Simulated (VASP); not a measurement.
# TiHg (P4/mmm) in VASP: further runs, part 2 of 2

VASP 6.6.1. The steps go on from the part before.

## 3. Vibrations by perturbation theory, PBEsol

This run uses another cell than the first one, of 17.86 Å³/atom.

INCAR

```
SYSTEM = TiHg
PREC = Accurate
ENCUT = 520
EDIFF = 1E-8
ISMEAR = -1
SIGMA = 0.1
LREAL = .FALSE.
LASPH = .TRUE.
NELM = 100
ALGO = Normal
ISIF = 2
LWAVE = .FALSE.
LCHARG = .TRUE.
GGA = PS
NBANDS = 19
IBRION = 8
NSW = 1
```

KPOINTS

```
Automatic mesh
0
G
  14 14 10
  0 0 0
```

POSCAR

```
TiHg
1.0
    2.9705720033      0.0000000000      0.0000000000
    0.0000000000      2.9705720033      0.0000000000
    0.0000000000      0.0000000000      4.0477256632
Ti Hg
1 1
Direct
    0.5000000000      0.5000000000      0.5000000000
    0.0000000000      0.0000000000      0.0000000000
```

Potentials or basis: VASP PAW PBE potentials, release 64 (Ti_sv, Hg).

On the command line:

```console
$ cat potpaw_PBE.64/Ti_sv/POTCAR potpaw_PBE.64/Hg/POTCAR > POTCAR
$ mpirun -np 1 vasp_std > vasp.out
```

OUTCAR:

```text
SYSTEM = TiHg
   PREC = Accurate
   ENCUT = 520
   EDIFF = 1E-8
   ISMEAR = -1
   LREAL = .FALSE.
   LASPH = .TRUE.
   NELM = 100
   ISIF = 2
   GGA = PS
   IBRION = 8
   NSW = 1

 ion  position               nearest neighbor table
   1  0.500  0.500  0.500-   2 2.92   2 2.92   2 2.92   2 2.92   2 2.92   2 2.92   2 2.92   2 2.92

   2  0.000  0.000  0.000-   1 2.92   1 2.92   1 2.92   1 2.92   1 2.92   1 2.92   1 2.92   1 2.92

  LATTYP: Found a simple tetragonal cell.
 ALAT       =     2.9705720033
 C/A-ratio  =     1.3626081639

  Lattice vectors:

 A1 = (   2.9705720033,   0.0000000000,   0.0000000000)
 A2 = (   0.0000000000,   2.9705720033,   0.0000000000)
 A3 = (   0.0000000000,   0.0000000000,   4.0477256632)

Analysis of symmetry for initial positions (statically):
=====================================================================
 Subroutine PRICEL returns:
 Original cell was already a primitive cell.

 Routine SETGRP: Setting up the symmetry group for a
 simple tetragonal supercell.
[... 766 lines left out ...]

 INTERNAL STRAIN TENSOR  FOR ION    2  DIRECTION 3   (eV/Angst):
 -----------------------------------------------------------------------------
    -0.04042  0.00000  0.00000
     0.00000 -0.04042 -0.00000
     0.00000 -0.00000  0.03678

 INTERNAL STRAIN TENSOR FOR ION    2 for displacements in x,y,z  (eV/Angst):
          X           Y           Z          XY          YZ          ZX
  --------------------------------------------------------------------------------
  x     0.00000     0.00000     0.00000     0.00000     0.00000     0.00000
  y     0.00000     0.00000     0.00000     0.00000     0.00000     0.00000
  z     0.00000     0.00000     0.00000     0.00000     0.00000     0.00000

 SECOND DERIVATIVES (NOT SYMMETRIZED)
 ------------------------------------
               1X          1Y          1Z          2X          2Y          2Z
  1X    -3.224245    0.000000    0.000000    3.224245    0.000000    0.000000
  1Y     0.000000   -3.224245    0.000000    0.000000    3.224245    0.000000
  1Z    -0.000000    0.000000   -5.743363    0.000000   -0.000000    5.743363
  2X     3.244250    0.000000    0.000000   -3.244250    0.000000    0.000000
  2Y     0.000000    3.244250    0.000000    0.000000   -3.244250    0.000000
  2Z     0.000000    0.000000    5.737387    0.000000   -0.000000   -5.737387

 Eigenvectors and eigenvalues of the dynamical matrix
 ----------------------------------------------------

   1 f  =    6.025535 THz    37.859551 2PiTHz  200.990202 cm-1    24.919598 meV
             X         Y         Z           dx          dy          dz
      1.485286  1.485286  2.023863     0.000000    0.000000    0.898589
      0.000000  0.000000  0.000000    -0.000000   -0.000000   -0.438791
[... 21 lines left out ...]
   6 f/i=    0.005521 THz     0.034691 2PiTHz    0.184169 cm-1     0.022834 meV
             X         Y         Z           dx          dy          dz
      1.485286  1.485286  2.023863     0.440073    0.000000    0.000000
      0.000000  0.000000  0.000000     0.897962    0.000000    0.000000

--------------------------------------------------------------------------------------------------------

 ELASTIC MODULI CONTR FROM IONIC RELAXATION (kBar)
 Direction    XX          YY          ZZ          XY          YZ          ZX
 --------------------------------------------------------------------------------
 XX           0.0000      0.0000      0.0000      0.0000      0.0000      0.0000
 YY           0.0000      0.0000      0.0000      0.0000      0.0000      0.0000
 ZZ           0.0000      0.0000      0.0000      0.0000      0.0000      0.0000
 XY           0.0000      0.0000      0.0000      0.0000      0.0000      0.0000
 YZ           0.0000      0.0000      0.0000      0.0000      0.0000      0.0000
 ZX           0.0000      0.0000      0.0000      0.0000      0.0000      0.0000
 --------------------------------------------------------------------------------
```

stdout:

```text
POSCAR found type information on POSCAR TiHg
 POSCAR found :  2 types and       2 ions
 scaLAPACK will be used
 -----------------------------------------------------------------------------
|                                                                             |
|                                                                             |
|     You enforced a specific xc type in the INCAR file but a different       |
|     I HOPE YOU KNOW WHAT YOU ARE DOING!                                     |
|                                                                             |
 -----------------------------------------------------------------------------

 LDA part: xc-table for (Slater+PW92), standard interpolation
 POSCAR, INCAR and KPOINTS ok, starting setup
 FFT: planning ... GRIDC
 FFT: planning ... GRID_SOFT
 FFT: planning ... GRID
 WAVECAR not read
 entering main loop
 Linear response reoptimize wavefunctions to high precision
 Linear response DOF=           4
 Linear response progress:
 first order change of Fermi-energy   0.18992E-02
 force on displaced ion       1 direction 1 :  -3.224   0.000   0.000
 Linear response progress:
 first order change of Fermi-energy   0.39578E-03
 force on displaced ion       1 direction 3 :  -0.000   0.000  -5.743
 Linear response progress:
 first order change of Fermi-energy  -0.26812E-03
 force on displaced ion       2 direction 1 :  -3.244   0.000   0.000
 Linear response progress:
 first order change of Fermi-energy   0.99100E-03
 force on displaced ion       2 direction 3 :  -0.000  -0.000  -5.737
 Linear response finished
```

It took 9.4 min on 1 thread of Intel Xeon 6975P-C (Granite Rapids), shared host; peak memory 0.62 GiB.

What came out:

* Highest phonon frequency at Γ: 201 cm⁻¹

Phonon frequencies in cm⁻¹ (negative: imaginary):
```tsv
q point	frequencies
(0.000, 0.000, 0.000)	0 0 0 151 151 201
```

Caveat: the PAW data sets were made with another functional, which shifts forces and pressure a little; spin-orbit coupling is left out, which moves the levels of the heavy elements.

## 4. Vibrations by perturbation theory, PBEsol (18.13 Å³/atom)

This run uses another cell than the first one, of 18.13 Å³/atom.

Changes to INCAR since step 3:

```diff
@@ -12,5 +12,4 @@
 LWAVE = .FALSE.
-LCHARG = .TRUE.
+LCHARG = .FALSE.
 GGA = PS
-NBANDS = 19
 IBRION = 8
```

KPOINTS

```
regular mesh
0
G
  14 14 10
  0 0 0
```

POSCAR

```
TiHg
1.0
    2.9853512118      0.0000000000      0.0000000000
    0.0000000000      2.9853512118      0.0000000000
    0.0000000000      0.0000000000      4.0678639333
Ti Hg
1 1
Direct
    0.5000000000      0.5000000000      0.5000000000
    0.0000000000      0.0000000000      0.0000000000
```

Potentials or basis: VASP PAW PBE potentials, release 64 (Ti_sv, Hg).

On the command line:

```console
$ cat potpaw_PBE.64/Ti_sv/POTCAR potpaw_PBE.64/Hg/POTCAR > POTCAR
$ mpirun -np 1 vasp_std > vasp.out
```

OUTCAR:

```text
SYSTEM = TiHg
   PREC = Accurate
   ENCUT = 520
   EDIFF = 1E-8
   ISMEAR = -1
   LREAL = .FALSE.
   LASPH = .TRUE.
   NELM = 100
   ISIF = 2
   GGA = PS
   IBRION = 8
   NSW = 1

 ion  position               nearest neighbor table
   1  0.500  0.500  0.500-   2 2.93   2 2.93   2 2.93   2 2.93   2 2.93   2 2.93   2 2.93   2 2.93

   2  0.000  0.000  0.000-   1 2.93   1 2.93   1 2.93   1 2.93   1 2.93   1 2.93   1 2.93   1 2.93

  LATTYP: Found a simple tetragonal cell.
 ALAT       =     2.9853512118
 C/A-ratio  =     1.3626081639

[... 724 lines left out ...]
  1X    -3.032636    0.000000    0.000000    3.032636    0.000000    0.000000
  1Y     0.000000   -3.032636    0.000000    0.000000    3.032636    0.000000
  1Z     0.000000    0.000000   -5.362357    0.000000    0.000000    5.362357
  2X     3.029462    0.000000    0.000000   -3.029462    0.000000    0.000000
  2Y     0.000000    3.029462    0.000000    0.000000   -3.029462    0.000000
  2Z     0.000000    0.000000    5.348711    0.000000   -0.000000   -5.348711

 Eigenvectors and eigenvalues of the dynamical matrix
 ----------------------------------------------------

   1 f  =    5.821399 THz    36.576931 2PiTHz  194.180981 cm-1    24.075362 meV
             X         Y         Z           dx          dy          dz
      1.492676  1.492676  2.033932     0.000000   -0.000000    0.898719
      0.000000  0.000000  0.000000     0.000000    0.000000   -0.438524
[... 21 lines left out ...]
   6 f/i=    0.002923 THz     0.018365 2PiTHz    0.097495 cm-1     0.012088 meV
             X         Y         Z           dx          dy          dz
      1.492676  1.492676  2.033932     0.000000   -0.000000    0.438524
      0.000000  0.000000  0.000000     0.000000   -0.000000    0.898719

--------------------------------------------------------------------------------------------------------

 ELASTIC MODULI CONTR FROM IONIC RELAXATION (kBar)
 Direction    XX          YY          ZZ          XY          YZ          ZX
 --------------------------------------------------------------------------------
 XX           0.0000      0.0000      0.0000      0.0000      0.0000      0.0000
 YY           0.0000      0.0000      0.0000      0.0000      0.0000      0.0000
 ZZ           0.0000      0.0000      0.0000      0.0000      0.0000      0.0000
 XY           0.0000      0.0000      0.0000      0.0000      0.0000      0.0000
 YZ           0.0000      0.0000      0.0000      0.0000      0.0000      0.0000
 ZX           0.0000      0.0000      0.0000      0.0000      0.0000      0.0000
 --------------------------------------------------------------------------------
```

Wall time 13 min (1 thread of AMD EPYC 9R45 (Zen 5), shared host); peak memory 0.55 GiB.

What came out:

```
Highest phonon frequency at Γ : 194 cm⁻¹
```

Phonon frequencies in cm⁻¹ (negative: imaginary):
```
              q point        frequencies
(0.000, 0.000, 0.000)  0 0 0 146 146 194
```

Caveat: the cell stands under pressure or tension, which shifts response properties; the PAW data sets were made with another functional, which shifts forces and pressure a little; spin-orbit coupling is left out, which moves the levels of the heavy elements.
